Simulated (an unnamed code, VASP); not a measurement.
**Cross-check of NiS2 (Vaesite) between VASP and the unnamed code**

Aim: how closely do two programs agree when they are given the same cell, functional and k mesh? The cell is taken from a series of runs on this material, whose earlier steps may have relaxed, scaled, displaced or heated it; both programs get it as it stands.

Program: the unnamed code. Level of theory: plane waves, with VASP 6.6.1 beside it; r2SCAN with rVV10. Results are calculated unless marked as measured.

In doubt: warnings of the run leave room for a lower electronic state, so energies may not be the lowest and differences between runs may mislead.

**1. Set-up**

It takes space group Pa-3 (No. 205, cubic). Conventional cell: a = 5.686 Å, b = 5.686 Å, c = 5.686 Å, α = 90.00°, β = 90.00°, γ = 90.00°. Nearest to Ni lie 6 S at 2.40 Å. S has 1 S at 2.07 Å and 3 Ni at 2.40 Å nearest. Farther neighbours and most contacts between anions are not listed.

**2. The unnamed code: relaxation of cell and atoms, r2SCAN with rVV10**

The unnamed code runs on its PAW soft_1 files.

The relaxed volume is the usual yardstick between codes: in a stiff, nearly cubic crystal its relative difference is about their pressure difference at one cell divided by the bulk modulus.

Input file input.yaml:

```yaml
crystal:
  lattice:
    - [5.6865, 0.0, 0.0]
    - [0.0, 5.6865, 0.0]
    - [0.0, 0.0, 5.6865]
  atoms:
    - { symbol: Ni, position: [0.0, 0.0, 0.0], spin: 1.0 }
    - { symbol: Ni, position: [0.5, 0.0, 0.5], spin: 1.0 }
    - { symbol: Ni, position: [0.5, 0.5, 0.0], spin: 1.0 }
    - { symbol: Ni, position: [0.0, 0.5, 0.5], spin: 1.0 }
    - { symbol: S, position: [0.39482, 0.39482, 0.39482] }
    - { symbol: S, position: [0.10518, 0.60518, 0.89482] }
    - { symbol: S, position: [0.89482, 0.10518, 0.60518] }
    - { symbol: S, position: [0.60518, 0.89482, 0.10518] }
    - { symbol: S, position: [0.60518, 0.60518, 0.60518] }
    - { symbol: S, position: [0.89482, 0.39482, 0.10518] }
    - { symbol: S, position: [0.10518, 0.89482, 0.39482] }
    - { symbol: S, position: [0.39482, 0.10518, 0.89482] }
magnetization:
  spin_polarized: true
kpoints:
  mp_grid: { grid: [5, 5, 5] }
scf:
  occupations: { method: fermi_dirac, width: 0.05 }
hamiltonian:
  xc: r2scan
  pseudopotentials: { kind: paw, paw: { folder: soft_1 } }
  dispersion: rvv10
relax:
  f_tol: 0.01
  max_steps: 60
  cell: { stress_tol: 0.02 }
output:
  forces: true
  stress: true
```

Started as:

```
$ dft run input.yaml --threads 4 --pin off --max-ram 8192MiB --backend cpu --events-out ev --progress --plain --runs-dir out
```

Numbers of over 12 decimals in the logs are rounded to 6 here.

Output:

```text
Engine: dft, aarch64-unknown-linux-gnu
Pseudopotentials: kind: paw
Pseudopotential: Ni, paw, valence charge 18, recommended cutoff 500 eV (meta_gga), soft_1/Ni.paw
Pseudopotential: S, paw, valence charge 6, recommended cutoff 500 eV (meta_gga), soft_1/S.paw
Functional definition: r2SCAN+rVV10
  parameter k0 = 0.174
  parameter k1 = 0.065
  parameter a1 = 4.9479
  exchange = r2scan_x(k0 = k0, k1 = k1, a1 = a1)
  correlation = r2scan_c + rvv10(11.95, 0.0093)
Crystal: 12 atoms, lattice volume = 183.880 Å³
Basis set: ecut = 500 eV, 4697 PW (Γ), exchange–correlation on 192×192×192 points (64 copies of the dense FFT grid, shifted against one another)
Bands: 75, of which v1, the nominal top of the filled ones, is band 60 counted from 1 (59 counted from 0)
Symmetry: 24 space group operations
Space group: Pa-3 (ITA 205), of the structure as read, at distance tolerance 5.7e-5 Å
Magnetic group: BNS 205.33 (UNI 1535), of the structure as read, at distance tolerance 5.7e-5 Å
k-points: 11 of 125
Non-local potential: Ni, projectors of the file, l = 0: 3, l = 1: 2, l = 2: 3, l = 3: 1
Non-local potential: S, projectors of the file, l = 0: 2, l = 1: 2, l = 2: 1
PAW form: soft (Blöchl's): semilocal exchange-correlation on the pseudo side does not see the compensation charge
rVV10 density: all electrons in the spheres
PAW frozen core: Ni, regenerated for the run's functional (the file was generated under x = pbe(κ = 0.804, μ = 0.219515), c = pbe(β = 0.066725))
PAW frozen core: S, regenerated for the run's functional (the file was generated under x = pbe(κ = 0.804, μ = 0.219515), c = pbe(β = 0.066725))
PAW one-centre angular grid: Ni, 590 points (default); XC on 160 Gauss nodes
PAW one-centre angular grid: S, 302 points (default); XC on 160 Gauss nodes
Initial density: superposition of atomic densities (chi_scale 0.1, normalization cell, long waves kept (reshape's long-wave potential 0.00 eV rms))
Starting moments: Σ|m| = 4 μB on 4 of 12 sites
Initial wavefunctions: pseudopotential atomic-orbital guess
Functional: x = r2scan, c = r2scan + rvv10(b = 11.95, C = 0.0093); τ floored in thin density (d = 2e-4 eV/Å³)
SCF iter   1: F=—  HF=-30616.431078 eV  |F-HF|=—  |Δ(HF+E_count)|=         —  Δρ=4.28e-2 (↑3.88e-2 ↓4.28e-2)  dr2=1.12e1  dr2_τ=5.53e-2  dr2_m=1.79e-1  M=4.262 μB ∫|m|=4.289 μB  β_m=1.00  ethr=3.10e-3  ⟨swp⟩=7.1  Hψ=7091  notcnv=0  defer=38
Mixer restart at iter 1: flushing history
preconditioner: auto → Kerker (q_TF=auto, 2.541 Å⁻¹)  [metal: Δε(μ)=0.045 eV  Ē_g=8.997 eV  σ=0.050 eV  W_gap=0.22  n_scr=56 (ndim 8)  ℏωp=25.7 eV  f_vac=0.000  D(μ)=7.73/eV (n_scr^D=80)]
spin=Collinear: Kerker preconditioning applied to the charge; magnetization (m = ρ↑ − ρ↓) channel mixes plain (no charge-response kernel on spin).
SCF iter   2: F=—  HF=-30621.159643 eV  |F-HF|=—  |Δ(HF+E_count)|=    4.73e0  Δρ=2.34e-2 (↑2.34e-2 ↓2.17e-2)  dr2=3.51e0  dr2_τ=2.22e-2  dr2_m=9.79e-2  M=4.849 μB ∫|m|=4.994 μB  β_m=1.00  ethr=3.10e-3  ⟨swp⟩=3.4  Hψ=3193  notcnv=0  defer=154  κ⁻¹=1.0e0(r=1)
SCF iter   3: F=—  HF=-30623.342415 eV  |F-HF|=—  |Δ(HF+E_count)|=    2.18e0  Δρ=1.35e-2 (↑1.35e-2 ↓1.34e-2)  dr2=1.56e0  dr2_τ=3.83e-3  dr2_m=1.24e-3  M=5.480 μB ∫|m|=5.698 μB  β_m=1.00  ethr=2.92e-3  ⟨swp⟩=2.1  Hψ=2028  notcnv=0  defer=153  κ⁻¹=7.1e-2(r=2)
SCF iter   4: F=—  HF=-30623.694599 eV  |F-HF|=—  |Δ(HF+E_count)|=   3.52e-1  Δρ=7.11e-3 (↑5.96e-3 ↓7.11e-3)  dr2=1.85e-1  dr2_τ=1.96e-3  dr2_m=2.73e-3  M=6.348 μB ∫|m|=6.611 μB  β_m=1.00  ethr=1.30e-3  ⟨swp⟩=2.8  Hψ=2736  notcnv=0  defer=153  κ⁻¹=1.6e-2(r=3)
SCF iter   5: F=—  HF=-30623.675951 eV  |F-HF|=—  |Δ(HF+E_count)|=         —  Δρ=2.11e-2 (↑6.45e-3 ↓2.11e-2)  dr2=4.42e-1  dr2_τ=4.05e-3  dr2_m=2.77e-1  M=7.399 μB ∫|m|=7.613 μB  β_m=1.00  ethr=1.54e-4  ⟨swp⟩=2.9  Hψ=3377  notcnv=0  defer=153
Mixer restart at iter 5: flushing history
SCF iter   6: F=—  HF=-30623.930517 eV  |F-HF|=—  |Δ(HF+E_count)|=   2.55e-1  Δρ=8.89e-3 (↑4.05e-3 ↓8.89e-3)  dr2=2.66e-1  dr2_τ=2.04e-3  dr2_m=1.47e-2  M=7.544 μB ∫|m|=7.784 μB  β_m=1.00  ethr=1.54e-4  ⟨swp⟩=2.4  Hψ=2889  notcnv=0  defer=153  κ⁻¹=1.0e0(r=1)
SCF iter   7: F=—  HF=-30624.216097 eV  |F-HF|=—  |Δ(HF+E_count)|=   2.86e-1  Δρ=5.45e-3 (↑2.99e-3 ↓5.45e-3)  dr2=1.49e-1  dr2_τ=4.37e-4  dr2_m=3.57e-3  M=7.663 μB ∫|m|=7.932 μB  β_m=1.00  ethr=1.54e-4  ⟨swp⟩=2.5  Hψ=2647  notcnv=0  defer=153  κ⁻¹=6.2e-2(r=2)
SCF iter   8: F=—  HF=-30624.332386 eV  |F-HF|=—  |Δ(HF+E_count)|=   1.16e-1  Δρ=3.14e-3 (↑2.15e-3 ↓3.14e-3)  dr2=2.11e-2  dr2_τ=3.68e-4  dr2_m=3.33e-3  M=7.794 μB ∫|m|=8.115 μB  β_m=1.00  ethr=1.25e-4  ⟨swp⟩=2.5  Hψ=3392  notcnv=0  defer=147  κ⁻¹=3.3e-3(r=3)
[...]
SCF iter   7: F=—  HF=-30624.375504 eV  |F-HF|=—  |Δ(HF+E_count)|=   2.30e-6  Δρ=9.00e-6 (↑5.60e-6 ↓9.00e-6)  dr2=1.52e-7  dr2_τ=8.80e-9  dr2_m=9.29e-9  M=7.755 μB ∫|m|=8.055 μB  β_m=1.00  ethr=2.92e-10  ⟨swp⟩=1.4  Hψ=1699  notcnv=0  κ⁻¹=9.6e-7(r=6)
SCF iter   8: F=—  HF=-30624.375505 eV  |F-HF|=—  |Δ(HF+E_count)|=   1.39e-7  Δρ=9.30e-6 (↑5.90e-6 ↓9.30e-6)  dr2=1.66e-7  dr2_τ=9.06e-9  dr2_m=9.18e-9  M=7.755 μB ∫|m|=8.055 μB  β_m=1.00  ethr=1.26e-10  ⟨swp⟩=1.5  Hψ=1689  notcnv=0  κ⁻¹=5.4e-7(r=7)
[...]
SCF iter  14: F=—  HF=-30624.375506 eV  |F-HF|=—  |Δ(HF+E_count)|=  1.82e-11  Δρ=9.07e-8 (↑7.66e-8 ↓9.07e-8)  dr2=2.55e-11  dr2_τ=1.10e-13  dr2_m=2.21e-13  M=7.755 μB ∫|m|=8.055 μB  β_m=1.00  ethr=1.00e-12  ⟨swp⟩=1.0  Hψ=1650  notcnv=0  κ⁻¹=7.1e-6(r=8)
SCF iter  15: F=—  HF=-30624.375506 eV  |F-HF|=—  |Δ(HF+E_count)|=  1.82e-11  Δρ=3.31e-8 (↑3.20e-8 ↓3.31e-8)  dr2=2.64e-12  dr2_τ=3.80e-14  dr2_m=2.55e-14  M=7.755 μB ∫|m|=8.055 μB  β_m=1.00  ethr=1.00e-12  ⟨swp⟩=1.0  Hψ=1650  notcnv=0  κ⁻¹=1.8e-6(r=8)
SCF iter  16: F=-30624.375506 eV  HF=-30624.375506 eV  |F-HF|=3.64e-12  |Δ(HF+E_count)|=  1.82e-11  Δρ=3.00e-8 (↑1.13e-8 ↓3.00e-8)  dr2=2.12e-12  dr2_τ=1.76e-14  dr2_m=3.84e-13  M=7.755 μB ∫|m|=8.055 μB  ethr=1.00e-12  ⟨swp⟩=4.8  Hψ=6944  notcnv=0
SCF 4 converged in 16 iterations: F = -30624.375506 eV  dr2 = 2.12e-12
relax step   4: F+E_penalty+E_count = -30624.37550649 eV  Δ(F+E_penalty+E_count) = +2.930e-4 eV  max|allowed force component| = 6.018e-4 eV/Å  Δτ_max = 0.0000 Å  P = +0.005 GPa  Ω = 182.988 Å³  stress off target by 5.19e-3 GPa  SCF on the basis re-selected at this cell (its energy is not comparable with the rows above)  (16 SCF iters)
basis re-selected at this cell: Δ(F+E_penalty+E_count) = +2.930e-4 eV, ΔP = -0.001 GPa vs the last step (what re-selecting the basis moved, of the pressure what is left beyond the Pulay correction that the steps carried, after the strain that the cell walked since its last selection, with what the two solves' SCF thresholds leave and, on support functions, any second-order correction that the steps lacked; it is no m [...]
WARN: an SCF from antiferromagnetic starting moments (-1.38, -1.38, 1.38, 1.38, 0.00, 0.00, 0.00, 0.00, 0.00, 0.00, 0.00, 0.00 Bohr magnetons, atom by atom) was not made, by what the run has read of turns of its moments that order reads lower: the deck asks for what bars it, or types moments that do (magnetization.spin_polarized, in the input reference, names some of the keys), or the run goes by scf.lower_state_search: light, the default, which as a rule tries one only behind a close that has lost an order of both signs, or on which an open d or half-filled 4f shell of a PAW file has lost a moment that was set nearer to Hund's than to what is left; [rest of the remark cut]
SCF converged after 16 iterations
Stability not checked: this state was not tested for a lower state beside it, because the mixer in use, unlike msr1, does not test its closes by its own steps (another_mixer; see scf.mixing.algorithm and scf.lower_state_search)
Magnetization: 7.7546 μB (63.8773 up, 56.1227 down)
Absolute magnetization: 8.0455 μB (∫|ρ↑−ρ↓|, with the PAW one-centre terms)
Spin contamination: 0.0519 ħ² per cell (⟨S²⟩ above its minimum at these occupations)
Per-site moments (μB) at R_I (Å): [(1.403984, 0.987589), (1.403984, 0.987589), (1.403984, 0.987589), (1.403984, 0.987589), (0.170327, 0.857049), (0.170327, 0.857049), (0.170327, 0.857049), (0.170327, 0.857049), (0.170327, 0.857049), (0.170327, 0.857049), (0.170327, 0.857049), (0.170327, 0.857049)]
Free energy (F): -30624.375506 eV
Harris-Foulkes:  -30624.375506 eV  (|F-HF|=3.64e-12)
Internal energy: -30624.352903 eV  (E = F + TS)
E sigma→0 (E₀):  -30624.364205 eV
Entropy (-TS):   -0.022603 eV (-1.884 meV/atom)
Fermi energy:    11.053844 eV
--- Per-component energies (eV) ---
  E_band       = -1696.697597
  E_kinetic    = 2187.532144
  E_local      = -17024.818601  (includes V_loc(G=0)·N_el)
  E_nonlocal   = -175.335519
  E_hartree    = 8589.467509
  E_xc         = -1097.640262
  E_vxc        = -1347.272014  (∫ρ·V_xc dr)
  E_paw        = -11612.732623  (= ΣΔE_a)
  E_vpaw       = -2590.714909  (= ΣTr[D̂ρ^β])
  E_aug_tail   = 0.001458  (compensation charges beyond the density's cutoff)
  E_vtau       = 74.974604  (kinetic-family band-sum trace: ∫τ·v_τ [+ j·A + Jᵃ·Aᵃ] dr)
  E_ewald      = -11488.748606
  E_core_change = -2.078404  (= ΣΔE_core)
  E_smearing   = -0.022603  (= −TS)
  E_closure    = 0.000000  (closes the sum)
  Σ components = -30624.375506   (vs F -30624.375506, Δ=0.00e0)
--- Forces (eV/Å), atoms counted from 1 ---
  atom   1  Ni     0.00000000    -0.00000000    -0.00000000
  atom   2  Ni    -0.00000000    -0.00000000    -0.00000000
  atom   3  Ni    -0.00000000    -0.00000000     0.00000000
  atom   4  Ni     0.00000000     0.00000000     0.00000000
  atom   5  S     -0.00060182    -0.00060182    -0.00060182
  atom   6  S      0.00060182     0.00060182    -0.00060182
  atom   7  S     -0.00060182     0.00060182     0.00060182
  atom   8  S      0.00060182    -0.00060182     0.00060182
  atom   9  S      0.00060182     0.00060182     0.00060182
  atom  10  S     -0.00060182    -0.00060182     0.00060182
  atom  11  S      0.00060182    -0.00060182    -0.00060182
  atom  12  S     -0.00060182     0.00060182    -0.00060182
  max |Σ_I F_I| component: 1.51e-17 eV/Å
--- Stress (GPa, compression-positive) ---
        0.005187       0.000000       0.000000
        0.000000       0.005187       0.000000
        0.000000       0.000000       0.005187
  P = ⅓ Tr σ = 0.0052 GPa (0.052 kbar)
--- Relaxed structure (3 steps of the walk, 3 accepted, 1 SCFs on fresh bases) ---
  F+E_penalty+E_count = -30624.37550649 eV   max|allowed force component| = 6.018e-4 eV/Å   (the final SCF, on the basis selected at the relaxed cell)
  cell:  # Å, volume = 182.9877 Å³
    - [5.677284, 0, 0.0]
    - [0, 5.677284, 0.0]
    - [0.0, 0.0, 5.677284]
  atoms:
    - { symbol: Ni, position: [0, 0, 0] }
    - { symbol: Ni, position: [0.5, 0, 0.5] }
    - { symbol: Ni, position: [0.5, 0.5, 0] }
    - { symbol: Ni, position: [0, 0.5, 0.5] }
    - { symbol: S, position: [0.394355, 0.394355, 0.394355] }
    - { symbol: S, position: [0.105645, 0.605645, 0.894355] }
    - { symbol: S, position: [0.894355, 0.105645, 0.605645] }
    - { symbol: S, position: [0.605645, 0.894355, 0.105645] }
    - { symbol: S, position: [0.605645, 0.605645, 0.605645] }
    - { symbol: S, position: [0.894355, 0.394355, 0.105645] }
    - { symbol: S, position: [0.105645, 0.894355, 0.394355] }
    - { symbol: S, position: [0.394355, 0.105645, 0.894355] }
```

The job ended after 90 s (4 threads of Arm Neoverse V1, shared host; peak memory 1.3 GiB).

In the SCF lines HF is the Harris–Foulkes energy and dr2 the Hartree energy of the density residual, in eV; the loop may stop once dr2 is under the threshold and the program's other checks hold. Hψ counts applications of the Hamiltonian.

(Part 1 of 3 ends here.)

[Lines on the potential files, build, host, timing and source positions are cut from VASP's logs without a mark.]

[Logs are printed without paths, hosts, clocks, repeated set-up lines and the standing remarks that a program may print on its own settings, such as how far it seeks lower states.]

[Hosts, paths, dates, database ids (printed as entryN), source tags and the programs' standing remarks are cut or masked in the printed files.]

[VASP runs that did not converge can be left out without a line of their own.]
